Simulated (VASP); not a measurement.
**ZnO (zincite): optical spectrum**

Wanted: where ZnO (zincite) absorbs light, and how strongly it screens. The cell is of the wurtzite type, one of the forms listed for this formula. Left out of this account: 1 further run (dielectric: left out by a picked rule on small gaps (direct gap under 1 eV, or under 0.5 eV with spin-orbit coupling)). The start is a cell from a database of measured crystal structures.

Program: VASP 6.6.1. Level of theory: PBE; plane waves and PAW (Zn, O), in the first sound run; inputs show where later runs differ. Results are calculated unless marked as measured.

The experiments to compare with:

For ZnO, wurtzite (bulk crystal), “Effect of Strain and Surface Proximity on the Acceptor Grouping in ZnO” (2023, pmc:10652265) quotes earlier work: band gap (experimental band gap quoted from earlier work) about 3.38 eV [literature gap quoted in the computational methods as the target for the +U parameters …].

Most raw output is cut from this account.

**1. Set-up**

Symmetry: P6_3mc, No. 186, hexagonal system. Conventional cell: a = 3.249 Å, b = 3.249 Å, c = 5.206 Å, α = 90.00°, β = 90.00°, γ = 120.00°. Nearest to Zn lie 4 O at 1.97 to 1.98 Å. O has 4 Zn at 1.97 to 1.98 Å nearest. Farther neighbours and most contacts between anions are not listed.

As a file:

```
Zn O
1.0
     3.24931    0.00000    0.00000
    -1.62465    2.81398    0.00000
     0.00000    0.00000    5.20571
Zn O
2 2
Direct
  0.66667 0.33333 0.00000
  0.33333 0.66667 0.50000
  0.33333 0.66667 0.87901
  0.66667 0.33333 0.37901
```

**2. Ground state**

The ground state comes first.

The input, INCAR:

```
SYSTEM = ZnO
PREC = Accurate
ENCUT = 520
EDIFF = 1E-07
NELM = 100
ISMEAR = 0
SIGMA = 0.05
LREAL = .FALSE.
ALGO = Normal
GGA = PE
NBANDS = 24
LORBIT = 11
LWAVE = .FALSE.
LCHARG = .FALSE.
KPAR = 4
```

The input, POSCAR:

```
ZnO
1.0
    3.2493080000      0.0000000000      0.0000000000
   -1.6246540000      2.8139832727      0.0000000000
    0.0000000000      0.0000000000      5.2057090000
Zn O
2 2
Direct
    0.6666666667      0.3333333333      0.0000000000
    0.3333333333      0.6666666667      0.5000000000
    0.3333333333      0.6666666667      0.8790100000
    0.6666666667      0.3333333333      0.3790100000
```

The input, KPOINTS:

```
Automatic mesh
0
Gamma
8 8 5
0 0 0
```

The projector-augmented-wave data sets are Zn and O (PBE family, release 64).

On the command line:

```sh
> mpirun -np 4 vasp_std
```

It took 13 s on 4 MPI ranks of AMD EPYC 7R43, shared host; peak memory 0.55 GiB.

The gap is read on the k-mesh alone, so it is an upper bound where the band edges lie off the mesh.

This step gave:

- free energy (TOTEN): -17.82 eV
- Fermi energy: 1.470 eV
- pressure: 6.069 GPa
- gap on the k-mesh: 0.7882 eV
- least direct gap on the k-mesh: 0.7882 eV

The cell has a gap of 0.788 eV on this mesh and a pressure of +6.1 GPa, which holds the misfit of the given cell and coordinates with this functional, and any error of cutoff, mesh and data sets. Forces of up to 0.075 eV/Å remain in these settings.

**3. Spectrum**

LOPTICS sums the direct transitions; the mesh is finer and NBANDS larger than for the ground state.

Changes to INCAR since step 2:

```diff
@@ -10,4 +10,3 @@
 GGA = PE
-NBANDS = 24
-LORBIT = 11
+NBANDS = 40
 LWAVE = .FALSE.
@@ -15 +14,4 @@
 KPAR = 4
+LOPTICS = .TRUE.
+NEDOS = 2000
+CSHIFT = 0.2
```

POSCAR is that of step 2.

The input, KPOINTS:

```
Automatic mesh
0
Gamma
11 11 6
0 0 0
```

On the command line:

```sh
> mpirun -np 4 vasp_std
```

Run time: 33 s. Hardware: 4 MPI ranks; peak memory 1.2 GiB; 2.1 min of CPU time.

These are independent-particle spectra without excitons or local fields, and fine structure depends on the mesh and on CSHIFT.

This step gave:

```yaml
fermi_energy: 1.412 eV
pressure: 6.043 GPa
gap_on_the_k_mesh: 0.7883 eV
least_direct_gap_on_the_k_mesh: 0.7883 eV
```

The imaginary dielectric function has structure finer than the step of the table below, so its rows give means over 0.5 eV, whole bins alone (the curve runs from 0 to 25.0 eV). Peaks (eV: height): xx 0.80: 1.54, 1.50: 1.80, 6.49: 2.73, 10.19: 4.50; zz 0.86: 1.45, 1.56: 2.09, 2.72: 1.95, 3.86: 2.00, 6.49: 3.32, 10.74: 3.99, 12.70: 4.49.

Absorption under the direct gap is the tail of the CSHIFT broadening, and fine structure depends on the mesh. Imaginary dielectric function against photon energy; means over each step:

```
photon energy (eV)     xx     zz
               0.5  0.642  0.460
               1.0   1.10   1.13
               1.5   1.48   1.62
               2.0   1.52   1.46
               2.5   1.32   1.58
               3.0   1.51   1.63
               3.5   1.20   1.31
               4.0   1.55   1.73
               4.5   1.27   1.31
               5.0   1.69   1.81
               5.5   1.73   1.80
               6.0   2.00   1.78
               6.5   2.65   3.01
               7.0   2.49   2.57
               7.5   2.36   2.64
               8.0   2.33   2.34
               8.5   2.25   2.57
               9.0   2.66   2.80
               9.5   3.24   2.72
              10.0   4.17   2.69
              10.5   4.41   3.36
              11.0   4.07   3.61
              11.5   3.49   3.46
              12.0   3.63   4.19
              12.5   3.48   4.41
              13.0   3.36   3.98
              13.5   3.29   3.81
              14.0   3.01   3.14
              14.5   2.44   2.21
              15.0   1.81   1.60
              15.5   1.39   1.30
              16.0   1.27   1.30
              16.5   1.11   1.24
              17.0   1.02   1.11
              17.5  0.980  1.000
              18.0  0.948  0.984
              18.5  0.854  0.888
              19.0  0.724  0.703
              19.5  0.560  0.513
              20.0  0.522  0.521
              20.5  0.510  0.470
              21.0  0.514  0.490
              21.5  0.493  0.429
              22.0  0.485  0.446
              22.5  0.485  0.395
              23.0  0.456  0.355
              23.5  0.434  0.380
              24.0  0.408  0.386
              24.5  0.386  0.388
```

Table of real dielectric function by photon energy:

```
photon energy (eV)       xx        zz
               0.0     5.40      5.37
               0.5     5.69      5.62
               1.0     4.61      4.77
               1.5     4.69      5.16
               2.0     4.11      4.36
               2.5     4.24      4.27
               3.0     3.69      3.62
               3.5     4.11      4.20
               4.0     3.62      3.45
               4.5     3.85      3.83
               5.0     3.99      3.96
               5.5     3.83      3.87
               6.0     4.08      4.10
               6.5     3.58      3.55
               7.0     3.34      3.23
               7.5     3.02      2.75
               8.0     3.03      2.76
               8.5     3.32      3.32
               9.0     3.38      2.60
               9.5     3.65      2.61
              10.0     3.19      2.79
              10.5     2.09      3.04
              11.0     1.15      1.92
              11.5     1.17      2.18
              12.0    0.815      1.81
              12.5    0.795     0.960
              13.0    0.149   -0.0101
              13.5   0.0862    -0.265
              14.0   -0.615     -1.09
              14.5   -0.951     -1.24
              15.0   -0.829    -0.847
              15.5   -0.614    -0.547
              16.0   -0.425    -0.289
              16.5   -0.293    -0.265
              17.0   -0.178    -0.250
              17.5  -0.0317    -0.124
              18.0  -0.0778    -0.113
              18.5  -0.0639    -0.153
              19.0  -0.0842    -0.195
              19.5   0.0382  -0.00844
              20.0    0.176     0.134
              20.5    0.253     0.195
              21.0    0.326     0.254
              21.5    0.341     0.302
              22.0    0.412     0.348
              22.5    0.412     0.376
              23.0    0.419     0.468
              23.5    0.456     0.530
              24.0    0.488     0.558
              24.5    0.515     0.572
```

**4. Spectrum at LDA**

This step: LDA; plane waves and PAW (Zn, O) (VASP 6.6.1).

The spectrum is made again with LDA.

Changes to INCAR since step 3:

```diff
@@ -9,3 +9,3 @@
 ALGO = Normal
-GGA = PE
+GGA = CA
 NBANDS = 40
```

POSCAR is that of step 3.

KPOINTS is that of step 3.

On the command line:

```sh
> mpirun -np 4 vasp_std
```

Wall time 39 s (4 MPI ranks); peak memory 1.2 GiB; 2.5 min of CPU time.

The PAW data sets were made with PBE, though LDA sets exist; this is a small mismatch.

This step gave:

| Item | Value |
| --- | --- |
| free energy (TOTEN) | -21.19 eV |
| Fermi energy | 0.9834 eV |
| pressure | -5.881 GPa |
| gap on the k-mesh | 0.7343 eV |
| least direct gap on the k-mesh | 0.7343 eV |

The imaginary dielectric function has structure finer than the step of the table below, so its rows give means over 1 eV, whole bins alone (the curve runs from 0 to 25.0 eV). Peaks (eV: height): xx 0.7: 1.73, 1.5: 1.86, 6.4: 2.82, 10.1: 4.66; zz 0.8: 1.59, 1.5: 2.15, 2.7: 2.03, 3.8: 2.05, 6.4: 3.44, 10.6: 4.09, 12.5: 4.65.

Absorption under the direct gap is the tail of the CSHIFT broadening, and fine structure depends on the mesh. The imaginary dielectric function by photon energy; means over each step:

```
photon energy (eV)     xx     zz
                 1   1.30   1.23
                 2   1.46   1.60
                 3   1.41   1.54
                 4   1.47   1.61
                 5   1.70   1.78
                 6   2.27   2.31
                 7   2.55   2.72
                 8   2.35   2.47
                 9   2.89   2.84
                10   4.29   2.96
                11   3.99   3.68
                12   3.72   4.42
                13   3.45   4.06
                14   2.88   2.91
                15   1.69   1.54
                16   1.23   1.29
                17   1.01   1.08
                18  0.928  0.967
                19  0.668  0.646
                20  0.524  0.504
                21  0.510  0.466
                22  0.488  0.428
                23  0.451  0.364
                24  0.401  0.389
```

The real dielectric function by photon energy:

```
photon energy (eV)       xx       zz
                 0     5.70     5.62
                 1     4.75     4.84
                 2     4.01     4.35
                 3     3.63     3.63
                 4     3.70     3.51
                 5     4.02     3.86
                 6     4.26     4.46
                 7     3.31     3.26
                 8     3.09     2.95
                 9     3.53     2.66
                10     2.97     2.99
                11     1.03     2.05
                12    0.663     1.59
                13   0.0448  -0.0558
                14   -0.763    -1.33
                15   -0.892   -0.898
                16   -0.446   -0.346
                17   -0.188   -0.267
                18   -0.103   -0.158
                19  -0.0905   -0.185
                20    0.183    0.113
                21    0.303    0.233
                22    0.385    0.332
                23    0.423    0.477
                24    0.484    0.561
```

**5. Spectrum, one more run**

This step: PBE; plane waves and PAW (Zn, O) (VASP 6.6.1).

This run repeats the step with a slip in the input.

Changes to INCAR since step 4:

```diff
@@ -9,3 +9,3 @@
 ALGO = Normal
-GGA = CA
+GGA = PE
 NBANDS = 40
@@ -16,2 +16,2 @@
 NEDOS = 2000
-CSHIFT = 0.2
+CSHIFT = 2
```

POSCAR is that of step 4.

KPOINTS is that of step 4.

On the command line:

```sh
> mpirun -np 4 vasp_std
```

Wall time 35 s (4 MPI ranks); peak memory 1.2 GiB.

Convergence was reached, but on settings outside the sound range, so the numbers are no properties of the crystal.

Energy and pressure equal those of the sound run on this cell, within 0.05 meV an atom and 0.01 GPa.

The fault in the input: broadening far too wide (CSHIFT = 2.0). 

**6. Outcome**

- PBE, independent particles: eps xx at zero frequency 5.40, centre of weight of eps2 xx, over the range kept, at 10.69 eV, mesh 11×11×6 (not shown to be converged at so small a direct gap)
- LDA, independent particles: eps xx at zero frequency 5.70, centre of weight of eps2 xx, over the range kept, at 10.55 eV, mesh 11×11×6 (not shown to be converged at so small a direct gap)

In words: Excitons and quasiparticle shifts are absent, so the onset tends to lie too low and its shape can differ. The given cell is kept, although it stands at +6.1 GPa at PBE and ENCUT = 520 eV, which holds the mismatch of the given cell with this functional and any basis-set error. The run with broadening far too wide isn't used: the broadening washes out the structure.

Computed beside measured:

```
                 quantity  measured              PBE              LDA
band gap (least gap) (eV)      3.38  0.79 (-2.59 eV)  0.73 (-2.65 eV)
```

Measured values from pmc:10652265 (2023).

**Verdict.** The band gap is off by -2.59 eV at PBE: a clear miss. Local and semilocal functionals usually give gaps below the measured ones. Zero-point and thermal motion shift the measured gap. No cell relaxation is part of this session.

[Lines on the potential files, build, host, timing and source positions are cut from VASP's logs without a mark.]

[Logs are printed without paths, hosts, clocks, repeated set-up lines and the standing remarks that a program may print on its own settings, such as how far it seeks lower states.]

[Hosts, paths, dates, database ids (printed as entryN), source tags and the programs' standing remarks are cut or masked in the printed files.]
